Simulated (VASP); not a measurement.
# LaRu2 (Fd-3m) in VASP: single point with r2SCAN

Aim: the single point of LaRu2 with r2SCAN.

Everything below comes from runs of VASP 6.6.1. Logs are shortened: lines on timing, memory, paths and dates and some standing lists are left out, and cuts for length are marked.

**1. The cell of the first run**

It takes space group Fd-3m (No. 227, cubic). Conventional cell: a = 7.716 Å, b = 7.716 Å, c = 7.716 Å, α = 90.00°, β = 90.00°, γ = 90.00°. Ru (site symmetry -3m) has 6 Ru at 2.73 Å and 6 La at 3.20 Å within 3.6 Å. La (site symmetry -43m) has 12 Ru at 3.20 Å and 4 La at 3.34 Å within 4.2 Å.

**2. Single point, r2SCAN**

File POSCAR:

```
LaRu2
1.0
    0.0000000000      3.8581479600      3.8581479600
    3.8581479600      0.0000000000      3.8581479600
    3.8581479600      3.8581479600      0.0000000000
Ru La
4 2
Direct
    0.6250000000      0.6250000000      0.6250000000
    0.1250000000      0.6250000000      0.6250000000
    0.6250000000      0.6250000000      0.1250000000
    0.6250000000      0.1250000000      0.6250000000
    0.0000000000      0.0000000000      0.0000000000
    0.2500000000      0.2500000000      0.2500000000
```

File INCAR.step1:

```
SYSTEM = LaRu2
PREC = Accurate
ENCUT = 520
ISMEAR = -1
SIGMA = 0.1
LREAL = .False.
LASPH = .True.
NELM = 60
NBANDS = 48
GGA = PE
ALGO = Normal
EDIFF = 1E-4
LWAVE = .True.
LCHARG = .False.
```

File INCAR.step2:

```
SYSTEM = LaRu2
PREC = Accurate
ENCUT = 520
EDIFF = 1E-6
ISMEAR = -1
SIGMA = 0.1
LREAL = .False.
LASPH = .True.
NELM = 60
ALGO = Normal
ISIF = 2
LWAVE = .False.
LCHARG = .True.
METAGGA = R2SCAN
LMIXTAU = .True.
LELF = .True.
LVHAR = .True.
NBANDS = 48
ISTART = 1
```

File KPOINTS:

```
regular mesh
0
Gamma
  8 8 8
  0 0 0
```

Potentials or basis: VASP PAW PBE potentials, release 64 (Ru_pv, La).

The run is started by

```
$ cat potpaw_PBE.64/Ru_pv/POTCAR potpaw_PBE.64/La/POTCAR > POTCAR
$ cp INCAR.step1 INCAR
$ mpirun -np 1 vasp_std > vasp.out
$ cp INCAR.step2 INCAR
$ mpirun -np 1 vasp_std > vasp.out
```

OUTCAR:

```text
SYSTEM = LaRu2
   PREC = Accurate
   ENCUT = 520
   EDIFF = 1E-6
   ISMEAR = -1
   LREAL = .False.
   LASPH = .True.
   NELM = 60
   ISIF = 2
   METAGGA = R2SCAN
   ISTART = 1

 ion  position               nearest neighbor table
   1  0.625  0.625  0.625-   2 2.73   3 2.73   4 2.73   3 2.73   4 2.73   2 2.73   6 3.20   5 3.20
                             6 3.20   5 3.20   6 3.20   5 3.20
   2  0.125  0.625  0.625-   1 2.73   3 2.73   4 2.73   1 2.73   3 2.73   4 2.73   5 3.20   6 3.20
                             5 3.20   5 3.20   6 3.20   6 3.20
   3  0.625  0.625  0.125-   1 2.73   1 2.73   2 2.73   4 2.73   4 2.73   2 2.73   6 3.20   5 3.20
                             6 3.20   5 3.20   6 3.20   5 3.20
   4  0.625  0.125  0.625-   1 2.73   3 2.73   1 2.73   2 2.73   3 2.73   2 2.73   5 3.20   6 3.20
                             5 3.20   6 3.20   6 3.20   5 3.20
   5  0.000  0.000  0.000-   1 3.20   3 3.20   4 3.20   1 3.20   2 3.20   3 3.20   1 3.20   2 3.20
                             4 3.20   2 3.20   3 3.20   4 3.20   6 3.34   6 3.34   6 3.34   6 3.34
   6  0.250  0.250  0.250-   2 3.20   3 3.20   4 3.20   1 3.20   2 3.20   4 3.20   1 3.20   2 3.20
                             3 3.20   1 3.20   3 3.20   4 3.20   5 3.34   5 3.34   5 3.34   5 3.34

  LATTYP: Found a face centered cubic cell.
 ALAT       =     7.7162959200

  Lattice vectors:

 A1 = (   0.0000000000,   3.8581479600,   3.8581479600)
 A2 = (   3.8581479600,   0.0000000000,   3.8581479600)
 A3 = (   3.8581479600,   3.8581479600,   0.0000000000)

Analysis of symmetry for initial positions (statically):
=====================================================================
 Subroutine PRICEL returns:
 Original cell was already a primitive cell.

 Routine SETGRP: Setting up the symmetry group for a
 face centered cubic supercell.

 Subroutine GETGRP returns: Found 48 space group operations
 (whereof 24 operations were pure point group operations)
 out of a pool of 48 trial point group operations.

The static configuration has the point symmetry T_d .
 The point group associated with its full space group is O_h .

Analysis of symmetry for dynamics (positions and initial velocities):
=====================================================================
 Subroutine PRICEL returns:
 Original cell was already a primitive cell.

 Routine SETGRP: Setting up the symmetry group for a
 face centered cubic supercell.

 Subroutine GETGRP returns: Found 48 space group operations
 (whereof 24 operations were pure point group operations)
 out of a pool of 48 trial point group operations.

[... 113 lines left out ...]
   IBRION =     -1    ionic relax: 0-MD 1-quasi-New 2-CG
   NFREE  =      0    steps in history (QN), initial steepest desc. (CG)
   ISIF   =      2    stress and relaxation
   ISYM   =      2    0-nonsym 1-usesym 2-fastsym
   POTIM  = 0.5000    time-step for ionic-motion
   TEBEG  =    0.0;   TEEND  =   0.0 temperature during run
   PSTRESS=    0.0 pullay stress
   NELECT =      78.0000    total number of electrons
   NUPDOWN=      -1.0000    fix difference up-down
   EMIN   =  10.00;   EMAX   =-10.00  energy-range for DOS
   EFERMI =   0.00;   METHOD = LEGACY
   ISMEAR =    -1;   SIGMA  =   0.10  broadening in eV -4-tet -1-fermi 0-gaus
   EFERMI_NEDOS =   21; number of points for ismear=-14 and -15
   IALGO  =     38    algorithm
   IMIX   =      4    mixing-type and parameters
     AMIX     =   0.40;   BMIX     =  1.00
     AMIX_MAG =   1.60;   BMIX_MAG =  1.00
  volume/ion in A,a.u.               =      19.14       129.18
  Fermi-wavevector in a.u.,A,eV,Ry     =   1.438967  2.719253 28.172576  2.070626
  Thomas-Fermi vector in A             =   2.557875
   LORBIT       =      0    0 simple, 1 ext, 2 COOP (PROOUT), +10 PAW based schemes
   METAGGA = R2SCAN    functional components
   LHFCALC =     F    Hartree Fock is set to
   AEXX    =    0.0000 exact exchange contribution
   IVDW    =     0    specifies the selected vdW correction
   LEPSILON=     F    determine dielectric tensor
   LRPA    =     F    only Hartree local field effects (RPA)
 non-spin polarized calculation
  energy-cutoff  :      520.00
  volume of cell :      114.86
 maximum number of plane-waves:      3119
 NGX is ok and might be reduce to    42
   NGX = 21   NGY = 21   NGZ = 21

 number of electron      78.0000018 magnetization

 Free energy of the ion-electron system (eV)
  ---------------------------------------------------
  ext. energy  EPLUGINS =         0.00000000
  ---------------------------------------------------
  free energy    TOTEN  =      -161.99602615 eV

  energy without entropy =     -161.74670833  energy(sigma->0) =     -161.87136724

 E-fermi :  10.7361     XC(G=0): -13.1720

 val. band max:       10.7293351670   @ k =   0.2500   0.1250   0.0000
 cond. band min:      10.7375093953   @ k =   0.3750   0.3750   0.0000
 fundamental gap:      0.0081742283
 Fermi energy:        10.7360526793

 k-point     1 :       0.0000    0.0000    0.0000
  band No.  band energies     occupation
      1     -33.4002      2.00000
      2     -32.9329      2.00000
      3     -32.9329      2.00000
      4     -32.9329      2.00000
      5     -32.7631      2.00000
      6     -32.7631      2.00000
[... 1213 lines left out ...]
     47      13.6682      0.00000
     48      13.7982      0.00000

 [... further k-points ...]

------------------------ aborting loop because EDIFF is reached ----------------------------------------

  FORCE on cell =-STRESS in cart. coord.  units (eV):
  Direction    XX          YY          ZZ          XY          YZ          ZX
  --------------------------------------------------------------------------------------
  -------------------------------------------------------------------------------------
  Total       -1.4451421     -1.4451421     -1.4451421      0.0000000      0.0000000      0.0000000
  in kB      -20.1583279    -20.1583279    -20.1583279      0.0000000      0.0000000      0.0000000
  external PRESSURE =     -20.1583279 kB  Pullay stress =       0.0000000 kB

 VOLUME and BASIS-vectors are now :
 -----------------------------------------------------------------------------
  energy-cutoff  :      520.00
  volume of cell :      114.86
      direct lattice vectors                 reciprocal lattice vectors
     0.000000000  3.858147960  3.858147960    -0.129595859  0.129595859  0.129595859
     3.858147960  0.000000000  3.858147960     0.129595859 -0.129595859  0.129595859
     3.858147960  3.858147960  0.000000000     0.129595859  0.129595859 -0.129595859

 POSITION                                       TOTAL-FORCE (eV/Angst)
 -----------------------------------------------------------------------------------
      4.82268      4.82268      4.82268         0.000000      0.000000      0.000000
      4.82268      2.89361      2.89361         0.000000      0.000000      0.000000
      2.89361      2.89361      4.82268         0.000000      0.000000      0.000000
      2.89361      4.82268      2.89361         0.000000      0.000000      0.000000
      0.00000      0.00000      0.00000         0.000000      0.000000     -0.000000
      1.92907      1.92907      1.92907        -0.000000     -0.000000      0.000000
 -----------------------------------------------------------------------------------
    total drift:                                0.000000      0.000000      0.000000

  FREE ENERGIE OF THE ION-ELECTRON SYSTEM (eV)
  ---------------------------------------------------
  free  energy   TOTEN  =      -161.9960261501 eV

  energy  without entropy=     -161.7467083278  energy(sigma->0) =     -161.87136724
```

OSZICAR.step1:

```text
N       E                     dE             d eps       ncg     rms          rms(c)
DAV:   1     0.101292054670E+04    0.10129E+04   -0.37094E+04  3512   0.260E+03
DAV:   2     0.914955926264E+02   -0.92142E+03   -0.88218E+03  3208   0.542E+02
DAV:   3    -0.316547588840E+02   -0.12315E+03   -0.11714E+03  4160   0.201E+02
DAV:   4    -0.500403351236E+02   -0.18386E+02   -0.17246E+02  5400   0.610E+01
DAV:   5    -0.521793472153E+02   -0.21390E+01   -0.19573E+01  5280   0.180E+01    0.234E+01
DAV:   6    -0.519501809549E+02    0.22917E+00   -0.13188E+02  4464   0.608E+01    0.132E+01
DAV:   7    -0.476211454881E+02    0.43290E+01   -0.24668E+01  4648   0.315E+01    0.483E+00
DAV:   8    -0.474311863840E+02    0.18996E+00   -0.35167E+00  5040   0.913E+00    0.281E+00
DAV:   9    -0.473970790172E+02    0.34107E-01   -0.40158E-01  4480   0.397E+00    0.834E-01
DAV:  10    -0.473957391879E+02    0.13398E-02   -0.45323E-02  5048   0.128E+00    0.310E-01
DAV:  11    -0.473970524893E+02   -0.13133E-02   -0.50806E-03  4208   0.457E-01    0.947E-02
DAV:  12    -0.473970685955E+02   -0.16106E-04   -0.80206E-04  3880   0.188E-01
   1 F= -.47397069E+02 E0= -.47257195E+02  d E =-.279747E+00
```

It took 30 min on 1 thread of Oxide Virtual Turin-like, shared host; peak memory 0.34 GiB.

What came out:

```yaml
Free_energy: -161.9960 eV
Pressure: -2.0 GPa
Band_gap_on_the_k_mesh: zero (band 39 reaches 11.08 eV, above the bottom of band 40 at 10.37 eV)
```

Caveat: the PAW data sets were made with another functional, which shifts forces and pressure a little; spin-orbit coupling is left out, which moves the levels of the heavy elements.
